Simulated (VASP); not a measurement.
# KP2Ru2 (I4/mmm) in VASP: single point with PBEsol

Aim: the single point of KP2Ru2 with PBEsol.

All numbers are computed with VASP 6.6.1; they aren't measurements. Logs are shortened: lines on timing, memory, paths and dates and some standing lists are left out, and cuts for length are marked.

**1. Starting point**

The structure is tetragonal, space group I4/mmm (No. 139). The conventional cell has a = 4.023 Å, b = 4.023 Å, c = 12.494 Å, α = 90.00°, β = 90.00°, γ = 90.00°. K (site symmetry 4/mmm) has 8 P at 3.49 Å and 8 Ru at 3.72 Å as nearest neighbours. P (site symmetry 4mm) has 4 Ru at 2.30 Å as nearest neighbours. Ru (site symmetry -4m2) is surrounded by 4 P at 2.30 Å.

The cell is a database's computed one.

**2. Single point, PBEsol**

Input file INCAR:

```
SYSTEM = KP2Ru2
ALGO     = Fast           ! electronic algorithm
EDIFF    = 1E-7           ! SCF threshold, eV
ENCUT    = 520            ! plane-wave cutoff, eV
GGA      = PS             ! functional
ISIF     = 2              ! what is computed and relaxed
ISMEAR   = 0              ! smearing method
LASPH    = .TRUE.         ! aspherical terms in the spheres
LCHARG   = .FALSE.        ! write CHGCAR
LREAL    = .FALSE.        ! projectors in reciprocal space
LWAVE    = .FALSE.        ! write WAVECAR
NBANDS   = 32             ! bands
NELM     = 100            ! most SCF steps
PREC     = Accurate       ! precision mode
SIGMA    = 0.1            ! smearing width, eV
```

Input file KPOINTS:

```
k-points
0
G
  6 6 6
  0 0 0
```

Input file POSCAR:

```
KP2Ru2
1.0
   -2.0115419200      2.0115419200      6.2467772800
    2.0115419200     -2.0115419200      6.2467772800
    2.0115419200      2.0115419200     -6.2467772800
K P Ru
1 2 2
Direct
    0.0000000000      0.0000000000      0.0000000000
    0.3387220400      0.3387220400      0.0000000000
    0.6612779600      0.6612779600      0.0000000000
    0.7500000000      0.2500000000      0.5000000000
    0.2500000000      0.7500000000      0.5000000000
```

Potentials or basis: VASP PAW PBE potentials, release 64 (K_sv, P, Ru_pv).

Command:

```console
$ cat potpaw_PBE.64/K_sv/POTCAR potpaw_PBE.64/P/POTCAR potpaw_PBE.64/Ru_pv/POTCAR > POTCAR
$ mpirun -np 1 vasp_std > vasp.out
```

OUTCAR:

```text
SYSTEM = KP2Ru2
   EDIFF = 1E-7
   ENCUT = 520
   GGA = PS
   ISIF = 2
   ISMEAR = 0
   LASPH = .TRUE.
   LREAL = .FALSE.
   NELM = 100
   PREC = Accurate

 ion  position               nearest neighbor table
   1  0.000  0.000  0.000-
   2  0.339  0.339  0.000-   4 2.30   5 2.30   5 2.30   4 2.30
   3  0.661  0.661  0.000-   5 2.30   4 2.30   4 2.30   5 2.30
   4  0.750  0.250  0.500-   2 2.30   3 2.30   2 2.30   3 2.30   5 2.84   5 2.84   5 2.84   5 2.84

   5  0.250  0.750  0.500-   2 2.30   3 2.30   2 2.30   3 2.30   4 2.84   4 2.84   4 2.84   4 2.84

  LATTYP: Found a body centered tetragonal cell.
 ALAT       =     4.0230838400
 C/A-ratio  =     3.1054671135

  Lattice vectors:

 A1 = (  -2.0115419200,   2.0115419200,   6.2467772800)
 A2 = (   2.0115419200,  -2.0115419200,   6.2467772800)
 A3 = (   2.0115419200,   2.0115419200,  -6.2467772800)

Analysis of symmetry for initial positions (statically):
=====================================================================
 Subroutine PRICEL returns:
 Original cell was already a primitive cell.

 Routine SETGRP: Setting up the symmetry group for a
 body centered tetragonal supercell.

 Subroutine GETGRP returns: Found 16 space group operations
 (whereof 16 operations were pure point group operations)
 out of a pool of 16 trial point group operations.

The static configuration has the point symmetry D_4h.

Analysis of symmetry for dynamics (positions and initial velocities):
=====================================================================
 Subroutine PRICEL returns:
 Original cell was already a primitive cell.

 Routine SETGRP: Setting up the symmetry group for a
 body centered tetragonal supercell.

 Subroutine GETGRP returns: Found 16 space group operations
 (whereof 16 operations were pure point group operations)
 out of a pool of 16 trial point group operations.

The dynamic configuration has the point symmetry D_4h.

 Subroutine INISYM returns: Found 16 space group operations
 (whereof 16 operations are pure point group operations),
 and found     1 'primitive' translations

----------------------------------------------------------------------------------------

                                     Primitive cell

  volume of cell :     101.1054

  direct lattice vectors                    reciprocal lattice vectors
    -2.011541920  2.011541920  6.246777280     0.000000000  0.248565538  0.080041272
     2.011541920 -2.011541920  6.246777280     0.248565538  0.000000000  0.080041272
     2.011541920  2.011541920 -6.246777280     0.248565538  0.248565538  0.000000000

  length of vectors
     6.864024197  6.864024197  6.864024197     0.261134892  0.261134892  0.351524755

  position of ions in fractional coordinates (direct lattice)
     0.000000000  0.000000000  0.000000000
     0.338722040  0.338722040  0.000000000
     0.661277960  0.661277960  0.000000000
     0.750000000  0.250000000  0.500000000
     0.250000000  0.750000000  0.500000000

  ion indices of the primitive-cell ions
   primitive index   ion index
                 1           1
                 2           2
                 3           3
                 4           4
                 5           5

----------------------------------------------------------------------------------------

 KPOINTS: k-points

Automatic generation of k-mesh.
 Grid dimensions read from file:
 generate k-points for:    6    6    6

 Generating k-lattice:

  Cartesian coordinates                     Fractional coordinates (reciprocal lattice)
     0.000000000  0.041427590  0.013340212     0.166666667  0.000000000 -0.000000000
     0.041427590  0.000000000  0.013340212     0.000000000  0.166666667 -0.000000000
     0.041427590  0.041427590  0.000000000     0.000000000  0.000000000  0.166666667

  Length of vectors
     0.043522482  0.043522482  0.058587459

  Shift w.r.t. Gamma in fractional coordinates (k-lattice)
     0.000000000  0.000000000  0.000000000

 Subroutine IBZKPT returns following result:
 ===========================================

 Found     30 irreducible k-points:

 Following reciprocal coordinates:
            Coordinates               Weight
  0.000000  0.000000  0.000000      1.000000
  0.166667  0.000000 -0.000000      8.000000
  0.333333  0.000000 -0.000000      8.000000
  0.500000  0.000000  0.000000      4.000000
  0.166667  0.166667  0.000000      8.000000
  0.333333  0.166667 -0.000000     16.000000
[... 16 lines left out ...]
 -0.333333 -0.333333  0.166667      8.000000
 -0.166667 -0.333333  0.166667      8.000000
 [... further k-points ...]
   k-points           NKPTS =     30   k-points in BZ     NKDIM =     30   number of bands    NBANDS=     32
   number of dos      NEDOS =    301   number of ions     NIONS =      5
   total plane-waves  NPLWV = 157464
   dimension x,y,z NGX =    54 NGY =   54 NGZ =   54
   dimension x,y,z NGXF=   108 NGYF=  108 NGZF=  108
   ions per type =               1   2   2
   NGX,Y,Z   is equivalent  to a cutoff of  13.08, 13.08, 13.08 a.u.
   NGXF,Y,Z  is equivalent  to a cutoff of  26.16, 26.16, 26.16 a.u.
 SYSTEM =  KP2Ru2
   PREC   = accura    normal or accurate (medium, high low for compatibility)
   ISTART =      0    job   : 0-new  1-cont  2-samecut
   ICHARG =      2    charge: 1-file 2-atom 10-const
   ISPIN  =      1    spin polarized calculation?
   LNONCOLLINEAR =      F non collinear calculations
   LSORBIT =      F    spin-orbit coupling
   LASPH  =      T    aspherical Exc in radial PAW
   ENCUT  =  520.0 eV  38.22 Ry    6.18 a.u.  12.76 12.76 12.76*2*pi/ulx,y,z
   NELM   =    100;   NELMIN=  2; NELMDL= -5     # of ELM steps
   EDIFF  = 0.1E-06   stopping-criterion for ELM
   LREAL  =      F    real-space projection
   EDIFFG = 0.1E-05   stopping-criterion for IOM
   NSW    =      0    number of steps for IOM
   IBRION =     -1    ionic relax: 0-MD 1-quasi-New 2-CG
   NFREE  =      0    steps in history (QN), initial steepest desc. (CG)
   ISIF   =      2    stress and relaxation
   ISYM   =      2    0-nonsym 1-usesym 2-fastsym
   POTIM  = 0.5000    time-step for ionic-motion
   TEBEG  =    0.0;   TEEND  =   0.0 temperature during run
   PSTRESS=    0.0 pullay stress
   NELECT =      47.0000    total number of electrons
   NUPDOWN=      -1.0000    fix difference up-down
   EMIN   =  10.00;   EMAX   =-10.00  energy-range for DOS
   EFERMI =   0.00;   METHOD = LEGACY
   ISMEAR =     0;   SIGMA  =   0.10  broadening in eV -4-tet -1-fermi 0-gaus
   EFERMI_NEDOS =   21; number of points for ismear=-14 and -15
   IALGO  =     68    algorithm
   IMIX   =      4    mixing-type and parameters
     AMIX     =   0.40;   BMIX     =  1.00
     AMIX_MAG =   1.60;   BMIX_MAG =  1.00
  volume/ion in A,a.u.               =      20.22       136.46
  Fermi-wavevector in a.u.,A,eV,Ry     =   1.268185  2.396523 21.882168  1.608294
  Thomas-Fermi vector in A             =   2.401294
   LORBIT       =      0    0 simple, 1 ext, 2 COOP (PROOUT), +10 PAW based schemes
   GGA     = PS    functional components
   LHFCALC =     F    Hartree Fock is set to
   AEXX    =    0.0000 exact exchange contribution
   IVDW    =     0    specifies the selected vdW correction
   LEPSILON=     F    determine dielectric tensor
   LRPA    =     F    only Hartree local field effects (RPA)
 non-spin polarized calculation
 RMM-DIIS sequential band-by-band and
 Gauss-broadening in eV      SIGMA  =   0.10
  energy-cutoff  :      520.00
  volume of cell :      101.11
 maximum number of plane-waves:      2767
 NGX is ok and might be reduce to    54
   NGX = 25   NGY = 25   NGZ = 25

 number of electron      47.0000002 magnetization

 Free energy of the ion-electron system (eV)
  ---------------------------------------------------
  ext. energy  EPLUGINS =         0.00000000
  ---------------------------------------------------
  free energy    TOTEN  =       -36.08621520 eV

  energy without entropy =      -36.06994548  energy(sigma->0) =      -36.07808034

 E-fermi :   5.5673     XC(G=0): -10.2876

 val. band max:        5.5452175712   @ k =  -0.1667   0.1667   0.0000
 cond. band min:       5.5967702811   @ k =   0.1667   0.0000  -0.0000
 fundamental gap:      0.0515527098
 Fermi energy:         5.5673327625

 k-point     1 :       0.0000    0.0000    0.0000
  band No.  band energies     occupation
      1     -36.9992      2.00000
      2     -36.9992      2.00000
      3     -36.6905      2.00000
      4     -36.6905      2.00000
      5     -36.5886      2.00000
      6     -36.5100      2.00000
[... 24 lines left out ...]
     31      12.0057      0.00000
     32      12.0520      0.00000

 k-point     2 :       0.1667    0.0000   -0.0000
  band No.  band energies     occupation
      1     -36.9812      2.00000
      2     -36.9788      2.00000
      3     -36.7141      2.00000
      4     -36.7115      2.00000
      5     -36.5831      2.00000
      6     -36.5150      2.00000
[... 24 lines left out ...]
     31      11.6892      0.00000
     32      12.0294      0.00000

 k-point     3 :       0.3333    0.0000   -0.0000
  band No.  band energies     occupation
      1     -36.9304      2.00000
      2     -36.9230      2.00000
      3     -36.7763      2.00000
      4     -36.7687      2.00000
      5     -36.5682      2.00000
      6     -36.5289      2.00000
[... 24 lines left out ...]
     31      11.2132      0.00000
     32      11.9333      0.00000

 k-point     4 :       0.5000    0.0000    0.0000
  band No.  band energies     occupation
      1     -36.8561      2.00000
      2     -36.8561      2.00000
      3     -36.8462      2.00000
      4     -36.8462      2.00000
      5     -36.5483      2.00000
      6     -36.5482      2.00000
[... 24 lines left out ...]
     31      11.1246      0.00000
     32      12.3044      0.00000

 k-point     5 :       0.1667    0.1667    0.0000
  band No.  band energies     occupation
      1     -37.0120      2.00000
      2     -36.9149      2.00000
      3     -36.7820      2.00000
      4     -36.6821      2.00000
      5     -36.5783      2.00000
      6     -36.5193      2.00000
[... 584 lines left out ...]
     31      11.6690      0.00000
     32      12.0547      0.00000

 k-point    22 :      -0.1667    0.5000    0.1667
  band No.  band energies     occupation
      1     -36.9304      2.00000
      2     -36.9230      2.00000
      3     -36.7763      2.00000
      4     -36.7687      2.00000
      5     -36.5682      2.00000
      6     -36.5289      2.00000
[... 24 lines left out ...]
     31      11.0155      0.00000
     32      12.2928      0.00000

 k-point    23 :      -0.3333   -0.3333    0.1667
  band No.  band energies     occupation
      1     -37.0120      2.00000
      2     -36.9149      2.00000
      3     -36.7820      2.00000
      4     -36.6821      2.00000
      5     -36.5783      2.00000
      6     -36.5193      2.00000
[... 24 lines left out ...]
     31      11.2000      0.00000
     32      11.9459      0.00000

 k-point    24 :      -0.1667   -0.3333    0.1667
  band No.  band energies     occupation
      1     -36.9812      2.00000
      2     -36.9788      2.00000
      3     -36.7141      2.00000
      4     -36.7115      2.00000
      5     -36.5831      2.00000
      6     -36.5150      2.00000
[... 24 lines left out ...]
     31      11.4386      0.00000
     32      11.7594      0.00000

 [... further k-points ...]

------------------------ aborting loop because EDIFF is reached ----------------------------------------

  FORCE on cell =-STRESS in cart. coord.  units (eV):
  Direction    XX          YY          ZZ          XY          YZ          ZX
  --------------------------------------------------------------------------------------
  -------------------------------------------------------------------------------------
  Total       -1.0454841     -1.0454841     -0.7416975      0.0000000      0.0000000      0.0000000
  in kB      -16.5673791    -16.5673791    -11.7533913      0.0000000      0.0000000      0.0000000
  external PRESSURE =     -14.9627165 kB  Pullay stress =       0.0000000 kB

 VOLUME and BASIS-vectors are now :
 -----------------------------------------------------------------------------
  energy-cutoff  :      520.00
  volume of cell :      101.11
      direct lattice vectors                 reciprocal lattice vectors
    -2.011541920  2.011541920  6.246777280     0.000000000  0.248565538  0.080041272
     2.011541920 -2.011541920  6.246777280     0.248565538  0.000000000  0.080041272
     2.011541920  2.011541920 -6.246777280     0.248565538  0.248565538  0.000000000

 POSITION                                       TOTAL-FORCE (eV/Angst)
 -----------------------------------------------------------------------------------
      0.00000      0.00000      0.00000        -0.000000     -0.000000      0.000000
      0.00000      0.00000      4.23184        -0.000000     -0.000000      0.017151
      0.00000      0.00000      8.26171         0.000000      0.000000     -0.017151
      0.00000      2.01154      3.12339        -0.000000     -0.000000      0.000000
      2.01154      0.00000      3.12339        -0.000000     -0.000000     -0.000000
 -----------------------------------------------------------------------------------
    total drift:                               -0.000000      0.000000      0.000000

  FREE ENERGIE OF THE ION-ELECTRON SYSTEM (eV)
  ---------------------------------------------------
  free  energy   TOTEN  =       -36.0862151974 eV

  energy  without entropy=      -36.0699454849  energy(sigma->0) =      -36.07808034
```

Run time: 5.2 min. Hardware: 1 thread of Intel Xeon Platinum 8488C (Sapphire Rapids), shared host; peak memory 0.42 GiB.

What came out:

* Free energy: -36.0862 eV
* Pressure: -1.5 GPa
* Largest force: 0.017 eV/Å
* Band gap on the k mesh: none (metal or under the smearing width)

Forces on the atoms (eV/Å):
```
K    0.000  0.000  0.000
P    0.000  0.000  0.017
P    0.000  0.000 -0.017
Ru   0.000  0.000  0.000
Ru   0.000  0.000  0.000
```

Caveat: the k mesh is coarse (spacing up to 0.37 Å⁻¹), so the values aren't converged; the PAW data sets were made with another functional, which shifts forces and pressure a little.
